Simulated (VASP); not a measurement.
# PbS (Fm-3m) in VASP: notebook

The runs below take PbS through single point, relaxation of cell and atoms, with r2SCAN.

All numbers are computed with VASP 6.6.1; they aren't measurements. Logs are shortened: lines on timing, memory, paths and dates and some standing lists are left out, and cuts for length are marked.

## (1) The cell of the first run

It takes space group Fm-3m (No. 225, cubic). Conventional cell: a = 5.975 Å, b = 5.975 Å, c = 5.975 Å, α = 90.00°, β = 90.00°, γ = 90.00°. Pb (site symmetry m-3m) has 6 S at 2.99 Å within 3.9 Å. Within 3.9 Å of S (site symmetry m-3m) lie 6 Pb at 2.99 Å.

## (2) Single point, r2SCAN

File POSCAR:

```
PbS
1.0
    0.0000000000      2.9872724345      2.9872724345
    2.9872724345      0.0000000000      2.9872724345
    2.9872724345      2.9872724345      0.0000000000
Pb S
1 1
Direct
    0.0000000000      0.0000000000      0.0000000000
    0.5000000000      0.5000000000      0.5000000000
```

File INCAR.step1:

```
PREC     = Accurate       # precision mode
ENCUT    = 520            # plane-wave cutoff, eV
ISMEAR   = 0              # smearing method
SIGMA    = 0.02           # smearing width, eV
LREAL    = False          # projectors in reciprocal space
LASPH    = True           # aspherical terms in the spheres
NELM     = 80             # most SCF steps
NBANDS   = 17             # bands
GGA      = PE             # functional
ALGO     = Normal         # electronic algorithm
EDIFF    = 1E-4           # SCF threshold, eV
LWAVE    = True           # write WAVECAR
LCHARG   = False          # write CHGCAR
```

File INCAR.step2:

```
PREC     = Accurate       # precision mode
ENCUT    = 520            # plane-wave cutoff, eV
EDIFF    = 1E-6           # SCF threshold, eV
ISMEAR   = 0              # smearing method
SIGMA    = 0.02           # smearing width, eV
LREAL    = False          # projectors in reciprocal space
LASPH    = True           # aspherical terms in the spheres
NELM     = 80             # most SCF steps
ALGO     = Normal         # electronic algorithm
ISIF     = 2              # what is computed and relaxed
LWAVE    = False          # write WAVECAR
LCHARG   = False          # write CHGCAR
METAGGA  = R2SCAN         # meta-GGA
LMIXTAU  = True         
NBANDS   = 17             # bands
ISTART   = 1
```

File KPOINTS:

```
regular mesh
0
Gamma
  10 10 10
```

Potentials or basis: VASP PAW PBE potentials, release 64 (Pb_d, S).

Run with:

```sh
$ cat potpaw_PBE.64/Pb_d/POTCAR potpaw_PBE.64/S/POTCAR > POTCAR
$ cp INCAR.step1 INCAR
$ mpirun -np 1 vasp_std > vasp.out
$ cp INCAR.step2 INCAR
$ mpirun -np 1 vasp_std > vasp.out
```

OUTCAR:

```text
PREC = Accurate
   ENCUT = 520
   EDIFF = 1E-6
   ISMEAR = 0
   LREAL = False
   LASPH = True
   NELM = 80
   ISIF = 2
   METAGGA = R2SCAN
   ISTART = 1

 ion  position               nearest neighbor table
   1  0.000  0.000  0.000-   2 2.99   2 2.99   2 2.99   2 2.99   2 2.99   2 2.99
   2  0.500  0.500  0.500-   1 2.99   1 2.99   1 2.99   1 2.99   1 2.99   1 2.99

  LATTYP: Found a face centered cubic cell.
 ALAT       =     5.9745448690

  Lattice vectors:

 A1 = (   0.0000000000,   2.9872724345,   2.9872724345)
 A2 = (   2.9872724345,   0.0000000000,   2.9872724345)
 A3 = (   2.9872724345,   2.9872724345,   0.0000000000)

Analysis of symmetry for initial positions (statically):
=====================================================================
 Subroutine PRICEL returns:
 Original cell was already a primitive cell.

 Routine SETGRP: Setting up the symmetry group for a
 face centered cubic supercell.

 Subroutine GETGRP returns: Found 48 space group operations
 (whereof 48 operations were pure point group operations)
 out of a pool of 48 trial point group operations.

The static configuration has the point symmetry O_h .

Analysis of symmetry for dynamics (positions and initial velocities):
=====================================================================
 Subroutine PRICEL returns:
 Original cell was already a primitive cell.

 Routine SETGRP: Setting up the symmetry group for a
 face centered cubic supercell.

 Subroutine GETGRP returns: Found 48 space group operations
 (whereof 48 operations were pure point group operations)
 out of a pool of 48 trial point group operations.

The dynamic configuration has the point symmetry O_h .

 Subroutine INISYM returns: Found 48 space group operations
 (whereof 48 operations are pure point group operations),
 and found     1 'primitive' translations

----------------------------------------------------------------------------------------

                                     Primitive cell

  volume of cell :      53.3156

  direct lattice vectors                    reciprocal lattice vectors
     0.000000000  2.987272434  2.987272434    -0.167376766  0.167376766  0.167376766
     2.987272434  0.000000000  2.987272434     0.167376766 -0.167376766  0.167376766
     2.987272434  2.987272434  0.000000000     0.167376766  0.167376766 -0.167376766

  length of vectors
     4.224641191  4.224641191  4.224641191     0.289905063  0.289905063  0.289905063

  position of ions in fractional coordinates (direct lattice)
[... 72 lines left out ...]
   ICHARG =      0    charge: 1-file 2-atom 10-const
   ISPIN  =      1    spin polarized calculation?
   LNONCOLLINEAR =      F non collinear calculations
   LSORBIT =      F    spin-orbit coupling
   LASPH  =      T    aspherical Exc in radial PAW
   ENCUT  =  520.0 eV  38.22 Ry    6.18 a.u.   7.86  7.86  7.86*2*pi/ulx,y,z
   NELM   =     80;   NELMIN=  2; NELMDL=  0     # of ELM steps
   EDIFF  = 0.1E-05   stopping-criterion for ELM
   LREAL  =      F    real-space projection
   EDIFFG = 0.1E-04   stopping-criterion for IOM
   NSW    =      0    number of steps for IOM
   IBRION =     -1    ionic relax: 0-MD 1-quasi-New 2-CG
   NFREE  =      0    steps in history (QN), initial steepest desc. (CG)
   ISIF   =      2    stress and relaxation
   ISYM   =      2    0-nonsym 1-usesym 2-fastsym
   POTIM  = 0.5000    time-step for ionic-motion
   TEBEG  =    0.0;   TEEND  =   0.0 temperature during run
   PSTRESS=    0.0 pullay stress
   NELECT =      20.0000    total number of electrons
   NUPDOWN=      -1.0000    fix difference up-down
   EMIN   =  10.00;   EMAX   =-10.00  energy-range for DOS
   EFERMI =   0.00;   METHOD = LEGACY
   ISMEAR =     0;   SIGMA  =   0.02  broadening in eV -4-tet -1-fermi 0-gaus
   EFERMI_NEDOS =   21; number of points for ismear=-14 and -15
   IALGO  =     38    algorithm
   IMIX   =      4    mixing-type and parameters
     AMIX     =   0.40;   BMIX     =  1.00
     AMIX_MAG =   1.60;   BMIX_MAG =  1.00
  volume/ion in A,a.u.               =      26.66       179.90
  Fermi-wavevector in a.u.,A,eV,Ry     =   1.180683  2.231167 18.966691  1.394012
  Thomas-Fermi vector in A             =   2.316971
   LORBIT       =      0    0 simple, 1 ext, 2 COOP (PROOUT), +10 PAW based schemes
   METAGGA = R2SCAN    functional components
   LHFCALC =     F    Hartree Fock is set to
   AEXX    =    0.0000 exact exchange contribution
   IVDW    =     0    specifies the selected vdW correction
   LEPSILON=     F    determine dielectric tensor
   LRPA    =     F    only Hartree local field effects (RPA)
 non-spin polarized calculation
 Gauss-broadening in eV      SIGMA  =   0.02
  energy-cutoff  :      520.00
  volume of cell :       53.32
 maximum number of plane-waves:      1459
   NGX = 15   NGY = 15   NGZ = 15

 number of electron      20.0000001 magnetization

 Free energy of the ion-electron system (eV)
  ---------------------------------------------------
  ext. energy  EPLUGINS =         0.00000000
  ---------------------------------------------------
  free energy    TOTEN  =       -65.61192021 eV

  energy without entropy =      -65.61192021  energy(sigma->0) =      -65.61192021

 E-fermi :   5.5156     XC(G=0): -10.1457

 val. band max:        5.3958496849   @ k =   0.5000   0.0000   0.0000
 cond. band min:       6.0979391254   @ k =   0.5000   0.0000   0.0000
 fundamental gap:      0.7020894406
 Fermi energy:         5.5155596833

 k-point     1 :       0.0000    0.0000    0.0000
  band No.  band energies     occupation
      1     -12.0020      2.00000
      2     -12.0020      2.00000
      3     -12.0020      2.00000
      4     -11.9853      2.00000
      5     -11.9853      2.00000
      6      -8.5982      2.00000
[... 457 lines left out ...]
      4     -11.9601      2.00000
      5     -11.9554      2.00000
      6      -7.3778      2.00000
[... 9 lines left out ...]
     16      16.9598      0.00000
     17      17.5828      0.00000

 [... further k-points ...]
[... 5 lines left out ...]
  --------------------------------------------------------------------------------------
  -------------------------------------------------------------------------------------
  Total       -0.0078809     -0.0078809     -0.0078809      0.0000000     -0.0000000      0.0000000
  in kB       -0.2368259     -0.2368259     -0.2368259      0.0000000     -0.0000000      0.0000000
  external PRESSURE =      -0.2368259 kB  Pullay stress =       0.0000000 kB

 VOLUME and BASIS-vectors are now :
 -----------------------------------------------------------------------------
  energy-cutoff  :      520.00
  volume of cell :       53.32
      direct lattice vectors                 reciprocal lattice vectors
     0.000000000  2.987272434  2.987272434    -0.167376766  0.167376766  0.167376766
     2.987272434  0.000000000  2.987272434     0.167376766 -0.167376766  0.167376766
     2.987272434  2.987272434  0.000000000     0.167376766  0.167376766 -0.167376766

 POSITION                                       TOTAL-FORCE (eV/Angst)
 -----------------------------------------------------------------------------------
      0.00000      0.00000      0.00000         0.000000      0.000000     -0.000000
      2.98727      2.98727      2.98727         0.000000      0.000000      0.000000
 -----------------------------------------------------------------------------------
    total drift:                                0.000000     -0.000000     -0.000000

  FREE ENERGIE OF THE ION-ELECTRON SYSTEM (eV)
  ---------------------------------------------------
  free  energy   TOTEN  =       -65.6119202067 eV

  energy  without entropy=      -65.6119202067  energy(sigma->0) =      -65.61192021
```

OUTCAR.step1:

```text
PREC = Accurate
   ENCUT = 520
   ISMEAR = 0
   LREAL = False
   LASPH = True
[... 701 lines left out ...]
      0.00000      0.00000      0.00000         0.000000      0.000000     -0.000000
      2.98727      2.98727      2.98727         0.000000      0.000000      0.000000
 -----------------------------------------------------------------------------------
    total drift:                                0.000000     -0.000000     -0.000000

  FREE ENERGIE OF THE ION-ELECTRON SYSTEM (eV)
  ---------------------------------------------------
  free  energy   TOTEN  =        -8.7668356758 eV

  energy  without entropy=       -8.7668356758  energy(sigma->0) =       -8.76683568
```

OSZICAR.step1:

```text
N       E                     dE             d eps       ncg     rms          rms(c)
DAV:   1     0.159878066873E+03    0.15988E+03   -0.97195E+03  1598   0.124E+03
DAV:   2     0.314276795064E+01   -0.15674E+03   -0.15021E+03  1757   0.317E+02
DAV:   3    -0.895394725604E+01   -0.12097E+02   -0.12015E+02  2062   0.926E+01
DAV:   4    -0.925758940228E+01   -0.30364E+00   -0.30336E+00  2079   0.160E+01
DAV:   5    -0.926910689279E+01   -0.11517E-01   -0.11517E-01  2360   0.297E+00    0.447E+00
DAV:   6    -0.876230246193E+01    0.50680E+00   -0.14556E+00  2520   0.803E+00    0.314E+00
DAV:   7    -0.876341423991E+01   -0.11118E-02   -0.14459E-01  1908   0.189E+00    0.184E+00
DAV:   8    -0.876721590950E+01   -0.38017E-02   -0.17195E-02  1883   0.139E+00    0.310E-01
DAV:   9    -0.876662478120E+01    0.59113E-03   -0.37121E-03  2498   0.524E-01    0.873E-02
DAV:  10    -0.876682918321E+01   -0.20440E-03   -0.39576E-04  1824   0.115E-01    0.612E-02
DAV:  11    -0.876683567582E+01   -0.64926E-05   -0.58068E-05  1602   0.857E-02
   1 F= -.87668357E+01 E0= -.87668357E+01  d E =-.297105E-23
```

Run time: 56 s. Hardware: 1 thread of Intel Xeon 6975P-C (Granite Rapids), shared host; peak memory 0.21 GiB.

What came out:

| Property | Result |
| --- | --- |
| Free energy | -65.6119 eV |
| Pressure | 0.0 GPa |
| Band gap on the k mesh | 0.70 eV |

Caveat: the PAW data sets were made with another functional, which shifts forces and pressure a little; spin-orbit coupling is left out, which moves the levels of the heavy elements. A k mesh can miss the band edges.

## (3) Relaxation of cell and atoms, r2SCAN

This run uses another cell than the first one, of 27.12 Å³/atom.

File POSCAR:

```
PbS
1.0
    0.0000000000      3.0045094976      3.0045094976
    3.0045094976      0.0000000000      3.0045094976
    3.0045094976      3.0045094976      0.0000000000
Pb S
1 1
Direct
    0.0000000000      0.0000000000      0.0000000000
    0.5000000000      0.5000000000      0.5000000000
```

INCAR.step1, as its differences from that of step 2:

```diff
@@ -1,3 +1,3 @@
 PREC     = Accurate       # precision mode
-ENCUT    = 520            # plane-wave cutoff, eV
+ENCUT    = 600            # plane-wave cutoff, eV
 ISMEAR   = 0              # smearing method
@@ -7,3 +7,2 @@
 NELM     = 80             # most SCF steps
-NBANDS   = 17             # bands
 GGA      = PE             # functional
```

File INCAR.step2:

```
PREC     = Accurate       # precision mode
ENCUT    = 600            # plane-wave cutoff, eV
EDIFF    = 1E-7           # SCF threshold, eV
ISMEAR   = 0              # smearing method
SIGMA    = 0.02           # smearing width, eV
LREAL    = False          # projectors in reciprocal space
LASPH    = True           # aspherical terms in the spheres
NELM     = 80             # most SCF steps
ALGO     = Normal         # electronic algorithm
ISIF     = 3              # what is computed and relaxed
LWAVE    = False          # write WAVECAR
LCHARG   = False          # write CHGCAR
METAGGA  = R2SCAN         # meta-GGA
LMIXTAU  = True         
IBRION   = 2              # ionic algorithm
NSW      = 80             # ionic steps
EDIFFG   = -0.001         # ionic threshold
ISTART   = 1
```

File KPOINTS:

```
Automatic mesh
0
Gamma
  10 10 10
```

Potentials or basis: VASP PAW PBE potentials, release 64 (Pb_d, S).

Run with:

```sh
$ cat potpaw_PBE.64/Pb_d/POTCAR potpaw_PBE.64/S/POTCAR > POTCAR
$ cp INCAR.step1 INCAR
$ mpirun -np 1 vasp_std > vasp.out
$ cp INCAR.step2 INCAR
$ mpirun -np 1 vasp_std > vasp.out
```

OUTCAR:

```text
PREC = Accurate
   ENCUT = 600
   EDIFF = 1E-7
   ISMEAR = 0
   LREAL = False
   LASPH = True
   NELM = 80
   ISIF = 3
   METAGGA = R2SCAN
   IBRION = 2
   NSW = 80
   EDIFFG = -0.001
   ISTART = 1

 ion  position               nearest neighbor table
   1  0.000  0.000  0.000-   2 3.00   2 3.00   2 3.00   2 3.00   2 3.00   2 3.00
   2  0.500  0.500  0.500-   1 3.00   1 3.00   1 3.00   1 3.00   1 3.00   1 3.00

  LATTYP: Found a face centered cubic cell.
 ALAT       =     6.0090189952

  Lattice vectors:

 A1 = (   0.0000000000,   3.0045094976,   3.0045094976)
 A2 = (   3.0045094976,   0.0000000000,   3.0045094976)
 A3 = (   3.0045094976,   3.0045094976,   0.0000000000)

Analysis of symmetry for initial positions (statically):
=====================================================================
 Subroutine PRICEL returns:
 Original cell was already a primitive cell.
[... 260 lines left out ...]

 k-point     1 :       0.0000    0.0000    0.0000
  band No.  band energies     occupation
      1     -12.0078      2.00000
      2     -12.0078      2.00000
      3     -12.0078      2.00000
      4     -11.9912      2.00000
      5     -11.9912      2.00000
      6      -8.6000      2.00000
      7      -0.7383      2.00000
      8       3.1930      2.00000
      9       3.1930      2.00000
     10       3.1930      2.00000
     11      10.8992      0.00000
     12      10.8992      0.00000
     13      10.8992      0.00000
     14      12.6025      0.00000
[... 377 lines left out ...]
      1     -12.0959      2.00000
      2     -12.0227      2.00000
      3     -11.9789      2.00000
      4     -11.9661      2.00000
      5     -11.9613      2.00000
      6      -7.3811      2.00000
      7      -2.3171      2.00000
      8       1.8177      2.00000
      9       2.2671      2.00000
     10       2.4701      2.00000
     11       9.4736      0.00000
     12       9.9607      0.00000
     13      10.6539      0.00000
     14      11.1538      0.00000

 [... further k-points ...]
[... 5 lines left out ...]
  --------------------------------------------------------------------------------------
  -------------------------------------------------------------------------------------
  Total       -0.0001995     -0.0001995     -0.0001995      0.0000000      0.0000000      0.0000000
  in kB       -0.0059920     -0.0059920     -0.0059920      0.0000000      0.0000000      0.0000000
  external PRESSURE =      -0.0059920 kB  Pullay stress =       0.0000000 kB
[... 17 lines left out ...]
  FREE ENERGIE OF THE ION-ELECTRON SYSTEM (eV)
  ---------------------------------------------------
  free  energy   TOTEN  =       -65.6124694521 eV

  energy  without entropy=      -65.6124694521  energy(sigma->0) =      -65.61246945

 reached required accuracy - stopping structural energy minimisation
```

Wall time 3.5 min (1 thread of Intel Xeon 6975P-C (Granite Rapids), shared host); peak memory 0.24 GiB.

What came out:

```yaml
Free_energy: -65.6125 eV
Relaxed_volume: 26.67 Å³/atom
Relaxed_cell: a = 4.225 Å, b = 4.225 Å, c = 4.225 Å, α = 60.00°, β = 60.00°, γ = 60.00°
Space_group_after_relaxing_to_0.1_Å: Fm-3m (No. 225)
Energy_gained_by_relaxing: 1.3 meV/atom
Ionic_steps: 3
Pressure_after_relaxing: 0.0 GPa
Band_gap_on_the_k_mesh: 0.70 eV
```

The path:
```
step  energy change (eV)  largest force (eV/Å)  pressure (GPa)  volume (Å³)
   1              0.0000                0.0000           -0.94        54.24
   2             -0.0023                0.0000            0.37        53.01
   3             -0.0027                0.0000            0.00        53.34
```

Final structure:
```cif
data_structure
_symmetry_space_group_name_H-M 'P 1'
_symmetry_Int_Tables_number 1
_cell_length_a 4.2253
_cell_length_b 4.2253
_cell_length_c 4.2253
_cell_angle_alpha 60.000
_cell_angle_beta 60.000
_cell_angle_gamma 60.000
_cell_volume 53.34
loop_
_atom_site_label
_atom_site_type_symbol
_atom_site_fract_x
_atom_site_fract_y
_atom_site_fract_z
_atom_site_occupancy
Pb1 Pb 0.00000 0.00000 0.00000 1
S1 S 0.50000 0.50000 0.50000 1
```

Caveat: the PAW data sets were made with another functional, which shifts forces and pressure a little; spin-orbit coupling is left out, which moves the levels of the heavy elements.
